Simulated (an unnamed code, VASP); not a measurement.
## Cross-check of Ti28Si19O94 (undercooled, nearly rigid 60TiO2-40SiO2 (mol %) at 1500 K) between VASP and the unnamed code

One calculation is typed for both programs; each brings its own data sets. How far apart do they land? The structure shown is the start of the unnamed-code relaxation below; VASP solves that cell, so the two are compared at the walk's first step.

Method: plane waves, with VASP 6.6.1 beside it; revPBE, in the unnamed code.

## Step 1: The structure

The cell holds 141 atoms: 28 Ti, 19 Si and 94 O. Its edges and angles: a = 12.901 Å, b = 12.901 Å, c = 12.901 Å, α = 90.0°, β = 90.0°, γ = 90.0°. As first built, before any earlier steps moved the atoms or strained the cell (in the runner's words): 141 atoms (28 Ti, 19 Si, 94 O) placed at random at 2.96 g/cm^3, melted at 4000 K for 10 ps at fixed volume with the Morse and Coulomb pair potential with partial charges (Pedone, Malavasi, Menziani, Cormack and Segre, J. Phys. Chem. B 110, 11780 (2006)). Snapshot at the end of a hold of 10 ps at 1500 K and zero pressure.

## Step 2: unnamed code: relaxation, revPBE

The unnamed code runs on its default PAW (the set named soft_2) files.

The two programs are compared at the cell with which this relaxation starts, whose forces are those of its first step.

Input file input.yaml:

```yaml
crystal:
  lattice:
    - [12.90086, 0.0, 0.0]
    - [0.0, 12.90086, 0.0]
    - [0.0, 0.0, 12.90086]
  atoms:
    - { symbol: Ti, position: [0.50137, 0.91934, 0.83233] }
    - { symbol: Ti, position: [0.81094, 0.68322, 0.68406] }
    - { symbol: Ti, position: [0.51243, 0.11742, 0.10007] }
    - { symbol: Ti, position: [0.32727, 0.85922, 0.31743] }
    - { symbol: Ti, position: [0.68524, 0.29624, 0.90678] }
    - { symbol: Ti, position: [0.93638, 0.82848, 0.30964] }
    - { symbol: Ti, position: [0.48001, 0.83685, 0.0904] }
    - { symbol: Ti, position: [0.09882, 0.9409, 0.0169] }
    - { symbol: Ti, position: [0.11362, 0.32142, 0.99677] }
    - { symbol: Ti, position: [0.82469, 0.27782, 0.5773] }
    - { symbol: Ti, position: [0.98449, 0.05946, 0.4034] }
    - { symbol: Ti, position: [0.90401, 0.45747, 0.22417] }
    - { symbol: Ti, position: [0.78408, 0.6518, 0.36798] }
    - { symbol: Ti, position: [0.61055, 0.8412, 0.32131] }
    - { symbol: Ti, position: [0.62414, 0.48717, 0.52729] }
    - { symbol: Ti, position: [0.10352, 0.48138, 0.57223] }
    - { symbol: Ti, position: [0.62602, 0.86207, 0.5958] }
    - { symbol: Ti, position: [0.25052, 0.71775, 0.10363] }
    - { symbol: Ti, position: [0.27029, 0.94845, 0.8243] }
    - { symbol: Ti, position: [0.59314, 0.44676, 0.11238] }
    - { symbol: Ti, position: [0.45224, 0.19072, 0.76382] }
    - { symbol: Ti, position: [0.23691, 0.29625, 0.35559] }
    - { symbol: Ti, position: [0.35122, 0.32737, 0.10244] }
    - { symbol: Ti, position: [0.93392, 0.86516, 0.82067] }
    - { symbol: Ti, position: [0.73446, 0.63293, 0.9897] }
    - { symbol: Ti, position: [0.07438, 0.24836, 0.7372] }
    - { symbol: Ti, position: [0.22772, 0.68879, 0.50231] }
    - { symbol: Ti, position: [0.54505, 0.57621, 0.77338] }
    - { symbol: Si, position: [0.10717, 0.60938, 0.28504] }
    - { symbol: Si, position: [0.71408, 0.04312, 0.94917] }
[... 105 atom lines left out ...]
    - { symbol: O, position: [0.40834, 0.03831, 0.80008] }
    - { symbol: O, position: [0.15928, 0.16244, 0.67084] }
    - { symbol: O, position: [0.8578, 0.97356, 0.76149] }
    - { symbol: O, position: [0.59932, 0.54518, 0.6488] }
    - { symbol: O, position: [0.20418, 0.9971, 0.92958] }
    - { symbol: O, position: [0.45778, 0.9886, 0.09918] }
kpoints:
  mp_grid: { grid: [1, 1, 1] }
hamiltonian:
  xc: revpbe
scf:
  occupations: { method: gaussian, width: 0.05 }
output:
  forces: true
relax:
  f_tol: 0.05
  max_steps: 120
```

On the command line:

```bash
$ dft run input.yaml --threads 8 --pin off --max-ram 15872MiB --backend cpu --events-out ev --progress --plain --runs-dir out
```

Numbers of over 12 decimals in the logs are rounded to 6 here.

The log of the run:

```text
Engine: dft, aarch64-unknown-linux-gnu
Pseudopotentials: kind: paw
Pseudopotential: Ti, paw, valence charge 12, recommended cutoff 420 eV (normal), Ti.paw
Pseudopotential: Si, paw, valence charge 4, recommended cutoff 420 eV (normal), Si.paw
Pseudopotential: O, paw, valence charge 6, recommended cutoff 420 eV (normal), O.paw
Functional definition: revPBE
  parameter kappa = 1.245
  parameter beta = 0.066725
  exchange = pbe_x(kappa = kappa, mu = beta*pi^2/3)
  correlation = pbe_c(beta = beta)
Crystal: 141 atoms, lattice volume = 2147.118 Å³
Basis set: ecut = 420 eV, 41923 PW (Γ), exchange–correlation on 180×180×180 points (8 copies of the dense FFT grid, shifted against one another)
Bands: 629, of which v1, the nominal top of the filled ones, is band 488 counted from 1 (487 counted from 0)
Symmetry: 1 space group operations
Space group: P1 (ITA 1), of the structure as read, at distance tolerance 1.3e-4 Å
k-points: 1
Non-local potential: Ti, projectors of the file, l = 0: 3, l = 1: 2, l = 2: 3, l = 3: 1
Non-local potential: Si, projectors of the file, l = 0: 2, l = 1: 2, l = 2: 2
Non-local potential: O, projectors of the file, l = 0: 2, l = 1: 2, l = 2: 1
PAW form: soft (Blöchl's): semilocal exchange-correlation on the pseudo side does not see the compensation charge
PAW frozen core: Ti, regenerated for the run's functional, and the local potential with it (the file was generated under x = pbe(κ = 0.804, μ = 0.219515), c = pbe(β = 0.066725))
PAW frozen core: Si, regenerated for the run's functional, and the local potential with it (the file was generated under x = pbe(κ = 0.804, μ = 0.219515), c = pbe(β = 0.066725))
PAW frozen core: O, regenerated for the run's functional, and the local potential with it (the file was generated under x = pbe(κ = 0.804, μ = 0.219515), c = pbe(β = 0.066725))
PAW one-centre angular grid: Ti, 590 points (default); XC on 64 Gauss nodes
PAW one-centre angular grid: Si, 110 points (default); XC on 64 Gauss nodes
PAW one-centre angular grid: O, 110 points (default); XC on 64 Gauss nodes
Initial density: superposition of atomic densities (neutral atoms: chi_scale 0, normalization atom), corrected by the library's trained network
Initial wavefunctions: pseudopotential atomic-orbital guess
Functional: x = revpbe(κ = 1.245, μ = 0.219515), c = pbe(β = 0.066725)
SCF iter   1: F=—  HF=-135797.751576 eV  |F-HF|=—  |Δ(HF+E_count)|=         —  Δρ=5.73e-3  dr2=9.85e-1  ethr=1.77e-3  ⟨swp⟩=6.0  Hψ=2411  notcnv=0  defer=83
preconditioner: auto → Resta (q_TF=auto, 2.392 Å⁻¹)  ε∞=4.9  [insulator: Δε(μ)=1.380 eV  Ē_g=11.143 eV  σ=0.050 eV  W_gap=1.00  n_scr=484 (ndim 8)  ℏωp=22.0 eV  f_vac=0.212  D(μ)=0.00/eV (n_scr^D=0)  ε∞_Penn≈4.9]
SCF iter   2: F=—  HF=-135797.667703 eV  |F-HF|=—  |Δ(HF+E_count)|=   8.39e-2  Δρ=3.78e-3  dr2=2.98e-1  ethr=1.01e-4  ⟨swp⟩=3.0  Hψ=1224  notcnv=0  defer=135
SCF iter   3: F=—  HF=-135797.660612 eV  |F-HF|=—  |Δ(HF+E_count)|=   7.09e-3  Δρ=2.31e-3  dr2=1.65e-1  ethr=3.06e-5  ⟨swp⟩=3.0  Hψ=990  notcnv=0  defer=135
SCF iter   4: F=—  HF=-135797.658379 eV  |F-HF|=—  |Δ(HF+E_count)|=   2.23e-3  Δρ=1.18e-3  dr2=4.76e-2  ethr=1.69e-5  ⟨swp⟩=3.0  Hψ=989  notcnv=0  defer=135
SCF iter   5: F=—  HF=-135797.658408 eV  |F-HF|=—  |Δ(HF+E_count)|=   2.90e-5  Δρ=4.70e-4  dr2=7.29e-3  ethr=4.88e-6  ⟨swp⟩=2.0  Hψ=1218  notcnv=0  defer=135
SCF iter   6: F=—  HF=-135797.659939 eV  |F-HF|=—  |Δ(HF+E_count)|=   1.53e-3  Δρ=2.66e-4  dr2=1.82e-3  ethr=7.47e-7  ⟨swp⟩=2.0  Hψ=951  notcnv=0  defer=135
SCF iter   7: F=—  HF=-135797.661179 eV  |F-HF|=—  |Δ(HF+E_count)|=   1.24e-3  Δρ=1.48e-4  dr2=5.44e-4  ethr=1.87e-7  ⟨swp⟩=2.0  Hψ=931  notcnv=0  defer=135
SCF iter   8: F=—  HF=-135797.661431 eV  |F-HF|=—  |Δ(HF+E_count)|=   2.52e-4  Δρ=6.73e-5  dr2=1.19e-4  ethr=5.57e-8  ⟨swp⟩=2.0  Hψ=944  notcnv=0  defer=135
SCF iter   9: F=-135797.661475 eV  HF=-135797.661477 eV  |F-HF|=1.90e-6  |Δ(HF+E_count)|=   4.55e-5  Δρ=3.26e-5  dr2=2.99e-5  ethr=6.40e-9  ⟨swp⟩=2.0  Hψ=1612  notcnv=0
SCF 1 converged in 9 iterations: F = -135797.661475 eV  dr2 = 2.99e-5
  greatest PAW one-centre occupation: 0.999 electrons in one spin orbital (limit 2), on the Ti atom at site 8 (counted from 0), in its partial waves of l = 0
relax step   1: F+E_penalty+E_count = -135797.66147484 eV  Δ(F+E_penalty+E_count) = +0.000e0 eV  max|allowed force component| = 8.000e0 eV/Å  Δτ_max = 0.0000 Å  (9 SCF iters, dr2 threshold 6.25e-5 eV, accepted)
Initial density: handed on by an earlier stage of this run
Initial wavefunctions: those handed on with the density
iter 1 solved again at ethr=4.00e-4 eV; its pass at ethr=3.10e-3 eV (dr2=3.90e0 eV) is discarded
SCF iter   1: F=—  HF=-135816.009082 eV  |F-HF|=—  |Δ(HF+E_count)|=         —  Δρ=1.45e-2  dr2=3.92e0  ethr=4.00e-4  ⟨swp⟩=1.0  Hψ=2246  notcnv=0  defer=136
[...]
- { symbol: Si, position: [0.319057, 0.088084, 0.432527] }
    - { symbol: Si, position: [0.221526, 0.580879, 0.891959] }
    - { symbol: Si, position: [0.158073, 0.087409, 0.606446] }
    - { symbol: Si, position: [0.018142, 0.116576, 0.170675] }
    - { symbol: Si, position: [0.725632, 0.00493366, 0.457162] }
    - { symbol: Si, position: [0.038415, 0.737311, 0.623135] }
    - { symbol: Si, position: [0.742319, 0.859223, 0.087442] }
    - { symbol: Si, position: [0.842352, 0.431741, 0.776029] }
    - { symbol: Si, position: [0.352171, 0.450900, 0.544936] }
    - { symbol: Si, position: [0.540938, 0.165742, 0.484908] }
    - { symbol: Si, position: [0.372954, 0.418086, 0.793937] }
    - { symbol: Si, position: [0.616279, 0.247077, 0.273251] }
    - { symbol: Si, position: [0.850869, 0.123106, 0.770176] }
    - { symbol: O, position: [0.560346, 0.810503, 0.457793] }
    - { symbol: O, position: [0.774904, 0.127377, 0.877758] }
    - { symbol: O, position: [0.833645, 0.859415, 0.175458] }
    - { symbol: O, position: [0.031783, 0.442324, 0.527582] }
    - { symbol: O, position: [0.342095, 0.850523, 0.785214] }
    - { symbol: O, position: [0.913790, 0.716601, 0.599429] }
    - { symbol: O, position: [0.658081, 0.621308, 0.863824] }
    - { symbol: O, position: [0.041905, 0.821170, 0.719785] }
    - { symbol: O, position: [0.557731, 0.149316, 0.215311] }
    - { symbol: O, position: [0.752795, 0.376942, 0.848610] }
    - { symbol: O, position: [0.688566, 0.346558, 0.540134] }
    - { symbol: O, position: [0.083644, 0.621003, 0.655257] }
    - { symbol: O, position: [0.305116, 0.730483, 0.614325] }
    - { symbol: O, position: [0.609459, 0.117123, -0.00641445] }
    - { symbol: O, position: [0.204324, 0.640037, 0.200378] }
    - { symbol: O, position: [0.670106, 0.540134, 0.064554] }
    - { symbol: O, position: [0.279017, 0.175516, 0.349133] }
    - { symbol: O, position: [0.904582, 0.419596, 0.375925] }
    - { symbol: O, position: [0.860057, 0.367410, 0.669064] }
    - { symbol: O, position: [0.087696, 0.215286, 0.128424] }
    - { symbol: O, position: [0.285001, 0.975018, 0.392324] }
    - { symbol: O, position: [0.235500, 0.375792, 0.053717] }
    - { symbol: O, position: [0.886198, 0.570163, 0.964326] }
    - { symbol: O, position: [0.061536, 0.012431, 0.112091] }
[...]
- { symbol: O, position: [0.465516, 0.874591, 0.266784] }
    - { symbol: O, position: [0.887875, 0.344410, 0.174088] }
    - { symbol: O, position: [0.417254, 0.052919, 0.791206] }
    - { symbol: O, position: [0.125660, 0.187222, 0.677885] }
    - { symbol: O, position: [0.889529, 1.004021, 0.753560] }
    - { symbol: O, position: [0.601738, 0.517461, 0.659166] }
    - { symbol: O, position: [0.210234, 0.991943, 0.915656] }
    - { symbol: O, position: [0.433598, 1.006235, 0.089851] }
```

It took 4.2 min on 8 threads of Arm Neoverse V2, shared host; peak memory 3.4 GiB.

The column dr2 measures how far the density is from self-consistency, as an energy; F and HF (Harris–Foulkes) agree once it is small.

## Step 3: VASP: single point, revPBE, start cell

The same cell, functional, mesh and smearing now go to VASP, with its own data sets.

Lines of VASP's logs that name or quote its potential files are left out.

Input file INCAR:

```
SYSTEM = Ti28Si19O94
PREC = Accurate
ENCUT = 520
EDIFF = 1E-06
NELM = 120
ISMEAR = 0
SIGMA = 0.05
LREAL = Auto
ALGO = Normal
GGA = RE
NBANDS = 592
LASPH = .TRUE.
LORBIT = 11
LWAVE = .FALSE.
LCHARG = .FALSE.
ISIF = 2
GGA_COMPAT = .FALSE.
EFERMI = MIDGAP
NCORE = 4
```

Input file POSCAR:

```
Ti28Si19O94
1.0
   12.9008600000      0.0000000000      0.0000000000
    0.0000000000     12.9008600000      0.0000000000
    0.0000000000      0.0000000000     12.9008600000
Ti Si O
28 19 94
Direct
    0.5013696761      0.9193418113      0.8323321081
    0.8109381855      0.6832180180      0.6840629229
    0.5124309542      0.1174185287      0.1000708480
    0.3272727555      0.8592217883      0.3174284505
    0.6852411390      0.2962438163      0.9067767575
    0.9363794352      0.8284796517      0.3096382722
    0.4800067592      0.8368511867      0.0903970743
    0.0988228692      0.9408985137      0.0168980983
    0.1136203323      0.3214204324      0.9967707579
    0.8246892068      0.2778186881      0.5773025984
    0.9844925067      0.0594611522      0.4033994633
    0.9040095001      0.4574733777      0.2241711018
    0.7840795110      0.6518015078      0.3679832197
    0.6105484441      0.8411997340      0.3213119125
    0.6241366855      0.4871690724      0.5272904287
    0.1035202304      0.4813787608      0.5722331690
    0.6260202808      0.8620665599      0.5957974895
    0.2505181825      0.7177505996      0.1036287503
    0.2702920580      0.9484483980      0.8243016357
    0.5931387520      0.4467609136      0.1123801049
    0.4522411684      0.1907237192      0.7638172959
    0.2369066868      0.2962515677      0.3555886972
    0.3512168956      0.3273735239      0.1024427829
    0.9339222346      0.8651593770      0.8206662192
    0.7344626637      0.6329267971      0.9897014618
    0.0743826381      0.2483632874      0.7371989154
    0.2277212527      0.6887912899      0.5023075981
    0.5450489347      0.5762096480      0.7733825497
    0.1071711498      0.6093779795      0.2850430126
    0.7140764259      0.0431211563      0.9491692802
[... 105 atom lines left out ...]
    0.4083371186      0.0383075237      0.8000784444
    0.1592762033      0.1624387832      0.6708389983
    0.8578032782      0.9735630028      0.7614918695
    0.5993166347      0.5451807089      0.6488017078
    0.2041801864      0.9970963176      0.9295814388
    0.4577834346      0.9886007599      0.0991794345
```

Input file KPOINTS:

```
Automatic mesh
0
Gamma
1 1 1
0 0 0
```

Potentials, in the order of the species: Ti_sv, Si and O (PBE family, release 64).

On the command line:

```bash
$ mpirun -np 16 vasp_gam
```

The log of the run:

```text
[banner, memory and clock lines left out]
running   16 mpi-ranks, on    1 nodes
[...]
|                                                                             |
|               ----> ADVICE to this user running VASP <----                  |
|                                                                             |
|     You enforced a specific xc type in the INCAR file but a different       |
|     [... a line on the potential file left out ...]
|     I HOPE YOU KNOW WHAT YOU ARE DOING!                                     |
|                                                                             |

 LDA part: xc-table for (Slater+PW92), standard interpolation
 POSCAR, INCAR and KPOINTS ok, starting setup
[...]
entering main loop
       N       E                     dE             d eps       ncg     rms          rms(c)
DAV:   1     0.162274395535E+05    0.16227E+05   -0.54353E+05  1184   0.184E+03
DAV:   2     0.220695293498E+04   -0.14020E+05   -0.13165E+05  1232   0.550E+02
DAV:   3    -0.108181606469E+04   -0.32888E+04   -0.31644E+04  1360   0.250E+02
DAV:   4    -0.139119477349E+04   -0.30938E+03   -0.30803E+03  1648   0.849E+01
[...]
DAV:  21    -0.111694180934E+04    0.24575E-05   -0.97963E-06  1456   0.589E-03    0.464E-03
DAV:  22    -0.111694180826E+04    0.10774E-05   -0.16276E-06   920   0.273E-03    0.284E-03
DAV:  23    -0.111694180791E+04    0.34829E-06   -0.93844E-07   752   0.190E-03
   1 F= -.11169418E+04 E0= -.11169418E+04  d E =-.114609E-35
```

From OUTCAR (step 3):

```text
  FREE ENERGIE OF THE ION-ELECTRON SYSTEM (eV)
  ---------------------------------------------------
  free  energy   TOTEN  =     -1116.9418079136 eV

  energy  without entropy=    -1116.9418079136  energy(sigma->0) =    -1116.94180791
```

The run ends at a pressure of 7.10 GPa, with forces up to 8.7 eV/Å.

## Step 4: Side by side

Known differences besides the potentials themselves: the cutoff is 420 eV in the unnamed code and 520 eV in VASP (PREC = Accurate, projectors in real space); the unnamed code makes its cores anew for this functional, VASP keeps those of its PBE data sets. Total energies have different zeros and are not compared.

Forces on 9 of the 141 atoms, those with the largest forces and the largest differences (eV/Å; atoms numbered as in POSCAR):

```
atom         unnamed x, y, z            VASP x, y, z
 Ti6   2.648, -4.690, -4.408   2.674, -4.729, -4.467
Ti10   -3.151, 4.449, -4.007   -3.176, 4.527, -4.121
Ti19   -2.856, 8.000, -1.629   -2.828, 8.032, -1.595
Ti27   -3.441, -3.649, 1.664   -3.485, -3.778, 1.733
Si30   -6.154, -4.348, 3.113   -6.145, -4.330, 3.125
 O51  -1.453, -1.203, -1.098  -1.541, -1.276, -1.205
 O89   -1.945, -5.619, 5.073   -1.973, -5.761, 5.192
 O98     5.665, 0.443, 5.273     5.652, 0.475, 5.304
O120    6.082, 1.409, -2.572    6.109, 1.419, -2.585
```

The forces differ by 36 meV/Å r.m.s., which is 1.6 % of the r.m.s. force of 2.176 eV/Å (both taken over all components).

## Step 5: Summary of results

```
r.m.s. force difference (single point, revPBE, start cell) : 1.6 % of the r.m.s. force
```

**Reading.** The r.m.s. force difference is 1.6 % of the r.m.s. force (single point, revPBE, start cell), within the 3 % picked in this series as the mark of a large difference. Such differences can come from data sets, numerical settings and the points named under the comparisons, not from the functional's error against experiment.

[Lines on the potential files, build, host, timing and source positions are cut from VASP's logs without a mark.]

[Logs are printed without paths, hosts, clocks, repeated set-up lines and the standing remarks that a program may print on its own settings, such as how far it seeks lower states.]

[Hosts, paths, dates, database ids (printed as entryN), source tags and the programs' standing remarks are cut or masked in the printed files.]

[VASP runs that did not converge can be left out without a line of their own.]
